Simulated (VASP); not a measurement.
# Cu3Pd (Pm-3m) in VASP: single point with PBEsol

Aim: the single point of Cu3Pd with PBEsol.

Program: VASP 6.6.1. These are calculated values, not measurements. Logs are shortened: lines on timing, memory, paths and dates and some standing lists are left out, and cuts for length are marked.

## Step 1: The cell of the first run

Symmetry: Pm-3m, No. 221, cubic system. The conventional cell has a = 3.690 Å, b = 3.690 Å, c = 3.690 Å, α = 90.00°, β = 90.00°, γ = 90.00°. Within 3.4 Å of Cu (site symmetry 4/mmm) lie 8 Cu at 2.61 Å and 4 Pd at 2.61 Å. Within 3.4 Å of Pd (site symmetry m-3m) lie 12 Cu at 2.61 Å.

## Step 2: Single point, PBEsol

Contents of INCAR:

```
ALGO = Normal
EDIFF = 1E-6
ENCUT = 600
GGA = PS
GGA_COMPAT = F
ISIF = 2
ISMEAR = 0
LASPH = T
LCHARG = F
LREAL = F
LWAVE = F
NBANDS = 30
NELM = 120
PREC = Accurate
SIGMA = 0.1
```

Contents of KPOINTS:

```
k-points
0
Gamma
  6 6 6
```

Contents of POSCAR:

```
Cu3Pd
1.0
    3.6900000000      0.0000000000      0.0000000000
    0.0000000000      3.6900000000      0.0000000000
    0.0000000000      0.0000000000      3.6900000000
Cu Pd
3 1
Direct
    0.0000000000      0.5000000000      0.5000000000
    0.5000000000      0.0000000000      0.5000000000
    0.5000000000      0.5000000000      0.0000000000
    0.0000000000      0.0000000000      0.0000000000
```

Potentials or basis: VASP PAW PBE potentials, release 64 (Cu, Pd).

Launch:

```sh
cat potpaw_PBE.64/Cu/POTCAR potpaw_PBE.64/Pd/POTCAR > POTCAR
mpirun -np 1 vasp_std > vasp.out
```

OUTCAR:

```text
EDIFF = 1E-6
   ENCUT = 600
   GGA = PS
   ISIF = 2
   ISMEAR = 0
   LASPH = T
   LREAL = F
   NELM = 120
   PREC = Accurate

 ion  position               nearest neighbor table
   1  0.000  0.500  0.500-   2 2.61   3 2.61   4 2.61   3 2.61   4 2.61   2 2.61   4 2.61   4 2.61
                             2 2.61   3 2.61   3 2.61   2 2.61
   2  0.500  0.000  0.500-   1 2.61   3 2.61   4 2.61   3 2.61   4 2.61   1 2.61   3 2.61   3 2.61
                             1 2.61   4 2.61   4 2.61   1 2.61
   3  0.500  0.500  0.000-   1 2.61   2 2.61   4 2.61   1 2.61   2 2.61   2 2.61   4 2.61   2 2.61
                             1 2.61   4 2.61   1 2.61   4 2.61
   4  0.000  0.000  0.000-   1 2.61   2 2.61   3 2.61   1 2.61   2 2.61   1 2.61   3 2.61   1 2.61
                             2 2.61   3 2.61   2 2.61   3 2.61

  LATTYP: Found a simple cubic cell.
 ALAT       =     3.6900000000

  Lattice vectors:

 A1 = (   3.6900000000,   0.0000000000,   0.0000000000)
 A2 = (   0.0000000000,   3.6900000000,   0.0000000000)
 A3 = (   0.0000000000,   0.0000000000,   3.6900000000)

Analysis of symmetry for initial positions (statically):
=====================================================================
 Subroutine PRICEL returns:
 Original cell was already a primitive cell.

 Routine SETGRP: Setting up the symmetry group for a
 simple cubic supercell.

 Subroutine GETGRP returns: Found 48 space group operations
 (whereof 48 operations were pure point group operations)
 out of a pool of 48 trial point group operations.

The static configuration has the point symmetry O_h .

Analysis of symmetry for dynamics (positions and initial velocities):
=====================================================================
 Subroutine PRICEL returns:
 Original cell was already a primitive cell.

 Routine SETGRP: Setting up the symmetry group for a
 simple cubic supercell.

 Subroutine GETGRP returns: Found 48 space group operations
 (whereof 48 operations were pure point group operations)
 out of a pool of 48 trial point group operations.

The dynamic configuration has the point symmetry O_h .

 Subroutine INISYM returns: Found 48 space group operations
 (whereof 48 operations are pure point group operations),
 and found     1 'primitive' translations

----------------------------------------------------------------------------------------

                                     Primitive cell

  volume of cell :      50.2434

  direct lattice vectors                    reciprocal lattice vectors
     3.690000000  0.000000000  0.000000000     0.271002710  0.000000000  0.000000000
     0.000000000  3.690000000  0.000000000     0.000000000  0.271002710  0.000000000
     0.000000000  0.000000000  3.690000000     0.000000000  0.000000000  0.271002710

  length of vectors
     3.690000000  3.690000000  3.690000000     0.271002710  0.271002710  0.271002710

  position of ions in fractional coordinates (direct lattice)
     0.000000000  0.500000000  0.500000000
     0.500000000  0.000000000  0.500000000
     0.500000000  0.500000000  0.000000000
     0.000000000  0.000000000  0.000000000

  ion indices of the primitive-cell ions
   primitive index   ion index
                 1           1
                 2           2
                 3           3
                 4           4

----------------------------------------------------------------------------------------

 KPOINTS: k-points

Automatic generation of k-mesh.
 Grid dimensions read from file:
 generate k-points for:    6    6    6

 Generating k-lattice:

  Cartesian coordinates                     Fractional coordinates (reciprocal lattice)
     0.045167118  0.000000000  0.000000000     0.166666667  0.000000000  0.000000000
     0.000000000  0.045167118  0.000000000     0.000000000  0.166666667  0.000000000
     0.000000000  0.000000000  0.045167118     0.000000000  0.000000000  0.166666667

  Length of vectors
     0.045167118  0.045167118  0.045167118

  Shift w.r.t. Gamma in fractional coordinates (k-lattice)
     0.000000000  0.000000000  0.000000000

 Subroutine IBZKPT returns following result:
 ===========================================

 Found     20 irreducible k-points:

 Following reciprocal coordinates:
            Coordinates               Weight
  0.000000  0.000000  0.000000      1.000000
  0.166667  0.000000  0.000000      6.000000
  0.333333  0.000000  0.000000      6.000000
  0.500000  0.000000  0.000000      3.000000
  0.166667  0.166667  0.000000     12.000000
  0.333333  0.166667  0.000000     24.000000
[... 12 lines left out ...]
  0.500000  0.500000  0.333333      6.000000
  0.500000  0.500000  0.500000      1.000000
   k-points           NKPTS =     20   k-points in BZ     NKDIM =     20   number of bands    NBANDS=     30
   number of dos      NEDOS =    301   number of ions     NIONS =      4
   total plane-waves  NPLWV =  27000
   dimension x,y,z NGX =    30 NGY =   30 NGZ =   30
   dimension x,y,z NGXF=    60 NGYF=   60 NGZF=   60
   ions per type =               3   1
   NGX,Y,Z   is equivalent  to a cutoff of  13.52, 13.52, 13.52 a.u.
   NGXF,Y,Z  is equivalent  to a cutoff of  27.03, 27.03, 27.03 a.u.
 SYSTEM =  unknown system
   PREC   = accura    normal or accurate (medium, high low for compatibility)
   ISTART =      0    job   : 0-new  1-cont  2-samecut
   ICHARG =      2    charge: 1-file 2-atom 10-const
   ISPIN  =      1    spin polarized calculation?
   LNONCOLLINEAR =      F non collinear calculations
   LSORBIT =      F    spin-orbit coupling
   LASPH  =      T    aspherical Exc in radial PAW
   ENCUT  =  600.0 eV  44.10 Ry    6.64 a.u.   7.37  7.37  7.37*2*pi/ulx,y,z
   NELM   =    120;   NELMIN=  2; NELMDL= -5     # of ELM steps
   EDIFF  = 0.1E-05   stopping-criterion for ELM
   LREAL  =      F    real-space projection
   EDIFFG = 0.1E-04   stopping-criterion for IOM
   NSW    =      0    number of steps for IOM
   IBRION =     -1    ionic relax: 0-MD 1-quasi-New 2-CG
   NFREE  =      0    steps in history (QN), initial steepest desc. (CG)
   ISIF   =      2    stress and relaxation
   ISYM   =      2    0-nonsym 1-usesym 2-fastsym
   POTIM  = 0.5000    time-step for ionic-motion
   TEBEG  =    0.0;   TEEND  =   0.0 temperature during run
   PSTRESS=    0.0 pullay stress
   NELECT =      43.0000    total number of electrons
   NUPDOWN=      -1.0000    fix difference up-down
   EMIN   =  10.00;   EMAX   =-10.00  energy-range for DOS
   EFERMI =   0.00;   METHOD = LEGACY
   ISMEAR =     0;   SIGMA  =   0.10  broadening in eV -4-tet -1-fermi 0-gaus
   EFERMI_NEDOS =   21; number of points for ismear=-14 and -15
   IALGO  =     38    algorithm
   IMIX   =      4    mixing-type and parameters
     AMIX     =   0.40;   BMIX     =  1.00
     AMIX_MAG =   1.60;   BMIX_MAG =  1.00
  volume/ion in A,a.u.               =      12.56        84.76
  Fermi-wavevector in a.u.,A,eV,Ry     =   1.554311  2.937222 32.870084  2.415883
  Thomas-Fermi vector in A             =   2.658416
   LORBIT       =      0    0 simple, 1 ext, 2 COOP (PROOUT), +10 PAW based schemes
   GGA     = PS    functional components
   LHFCALC =     F    Hartree Fock is set to
   AEXX    =    0.0000 exact exchange contribution
   IVDW    =     0    specifies the selected vdW correction
   LEPSILON=     F    determine dielectric tensor
   LRPA    =     F    only Hartree local field effects (RPA)
 non-spin polarized calculation
 Gauss-broadening in eV      SIGMA  =   0.10
  energy-cutoff  :      600.00
  volume of cell :       50.24
 maximum number of plane-waves:      1743
 NGX is ok and might be reduce to    30
   NGX = 15   NGY = 15   NGZ = 15

 number of electron      43.0000039 magnetization

 Free energy of the ion-electron system (eV)
  ---------------------------------------------------
  ext. energy  EPLUGINS =         0.00000000
  ---------------------------------------------------
  free energy    TOTEN  =       -19.27683235 eV

  energy without entropy =      -19.26716140  energy(sigma->0) =      -19.27199687

 E-fermi :   7.8718     XC(G=0): -13.0255

 val. band max:        7.8483872152   @ k =   0.5000   0.5000   0.3333
 cond. band min:       7.9067404637   @ k =   0.5000   0.5000   0.1667
 fundamental gap:      0.0583532486
 Fermi energy:         7.8718363000

 k-point     1 :       0.0000    0.0000    0.0000
  band No.  band energies     occupation
      1      -0.7400      2.00000
      2       2.7719      2.00000
      3       2.7719      2.00000
      4       3.5038      2.00000
      5       3.5038      2.00000
      6       3.5038      2.00000
[... 22 lines left out ...]
     29      19.9940      0.00000
     30      19.9940      0.00000

 k-point     2 :       0.1667    0.0000    0.0000
  band No.  band energies     occupation
      1      -0.4049      2.00000
      2       2.8918      2.00000
      3       2.9279      2.00000
      4       3.5997      2.00000
      5       3.6186      2.00000
      6       3.6186      2.00000
[... 22 lines left out ...]
     29      19.4413      0.00000
     30      19.4413      0.00000

 k-point     3 :       0.3333    0.0000    0.0000
  band No.  band energies     occupation
      1       0.5509      2.00000
      2       2.8710      2.00000
      3       3.2956      2.00000
      4       3.8529      2.00000
      5       3.9575      2.00000
      6       3.9575      2.00000
[... 22 lines left out ...]
     29      18.4633      0.00000
     30      19.1205      0.00000

 k-point     4 :       0.5000    0.0000    0.0000
  band No.  band energies     occupation
      1       1.8880      2.00000
      2       1.9086      2.00000
      3       3.5238      2.00000
      4       4.0664      2.00000
      5       4.2850      2.00000
      6       4.3460      2.00000
[... 22 lines left out ...]
     29      18.1326      0.00000
     30      18.3347      0.00000

 k-point     5 :       0.1667    0.1667    0.0000
  band No.  band energies     occupation
      1      -0.0790      2.00000
      2       3.0485      2.00000
      3       3.0581      2.00000
      4       3.6702      2.00000
      5       3.7145      2.00000
      6       3.7443      2.00000
[... 22 lines left out ...]
     29      19.6611      0.00000
     30      19.8768      0.00000
[... 394 lines left out ...]
     29      23.3241      0.00000
     30      23.3241      0.00000

 k-point    18 :       0.5000    0.3333    0.3333
  band No.  band energies     occupation
      1       2.6176      2.00000
      2       2.8455      2.00000
      3       3.0099      2.00000
      4       3.8104      2.00000
      5       4.6967      2.00000
      6       4.9395      2.00000
[... 22 lines left out ...]
     29      24.2740      0.00000
     30      24.5387      0.00000

 k-point    19 :       0.5000    0.5000    0.3333
  band No.  band energies     occupation
      1       2.6728      2.00000
      2       2.7986      2.00000
      3       2.7986      2.00000
      4       3.7010      2.00000
      5       4.8782      2.00000
      6       5.0996      2.00000
[... 22 lines left out ...]
     29      25.5493      0.00000
     30      25.5542      0.00000

 k-point    20 :       0.5000    0.5000    0.5000
  band No.  band energies     occupation
      1       2.6283      2.00000
      2       2.6283      2.00000
      3       2.6283      2.00000
      4       3.6273      2.00000
      5       5.0104      2.00000
      6       5.0104      2.00000
[... 22 lines left out ...]
     29      27.4907      0.00000
     30      27.4924      0.00000

------------------------ aborting loop because EDIFF is reached ----------------------------------------

  FORCE on cell =-STRESS in cart. coord.  units (eV):
  Direction    XX          YY          ZZ          XY          YZ          ZX
  --------------------------------------------------------------------------------------
  -------------------------------------------------------------------------------------
  Total       -1.4206253     -1.4206253     -1.4206253      0.0000000      0.0000000      0.0000000
  in kB      -45.3013381    -45.3013381    -45.3013381      0.0000000      0.0000000      0.0000000
  external PRESSURE =     -45.3013381 kB  Pullay stress =       0.0000000 kB

 VOLUME and BASIS-vectors are now :
 -----------------------------------------------------------------------------
  energy-cutoff  :      600.00
  volume of cell :       50.24
      direct lattice vectors                 reciprocal lattice vectors
     3.690000000  0.000000000  0.000000000     0.271002710  0.000000000  0.000000000
     0.000000000  3.690000000  0.000000000     0.000000000  0.271002710  0.000000000
     0.000000000  0.000000000  3.690000000     0.000000000  0.000000000  0.271002710

 POSITION                                       TOTAL-FORCE (eV/Angst)
 -----------------------------------------------------------------------------------
      0.00000      1.84500      1.84500         0.000000      0.000000      0.000000
      1.84500      0.00000      1.84500         0.000000      0.000000      0.000000
      1.84500      1.84500      0.00000         0.000000      0.000000      0.000000
      0.00000      0.00000      0.00000         0.000000      0.000000      0.000000
 -----------------------------------------------------------------------------------
    total drift:                                0.000000      0.000000     -0.000000

  FREE ENERGIE OF THE ION-ELECTRON SYSTEM (eV)
  ---------------------------------------------------
  free  energy   TOTEN  =       -19.2768323456 eV

  energy  without entropy=      -19.2671613985  energy(sigma->0) =      -19.27199687
```

Run time: 41 s. Hardware: 1 thread of Intel Xeon 8481C, shared host; peak memory 0.19 GiB.

What came out:

```yaml
Free_energy: -19.2768 eV
Pressure: -4.5 GPa
Band_gap_on_the_k_mesh: zero (an odd number of electrons rules out a gap without spin polarisation)
```

Levels at points of the mesh, in eV from the Fermi level:
```tsv
k point	band 19	band 20	band 21	band 22	band 23	band 24
(0.00, 0.00, 0.00)	-0.39	-0.39	-0.39	2.09	2.09	2.09
(0.50, 0.00, 0.00)	-1.48	-1.18	-1.17	-0.42	6.98	6.98
(0.50, 0.50, 0.00)	-1.57	-1.57	0.04	0.04	1.12	1.24
(0.50, 0.50, 0.50)	-0.80	-0.73	-0.73	-0.14	-0.14	-0.14
```

Caveat: the cell stands under tension; the PAW data sets were made with another functional, which shifts forces and pressure a little.

The gap in the log of VASP goes by the Fermi energy; the results here count the filled bands.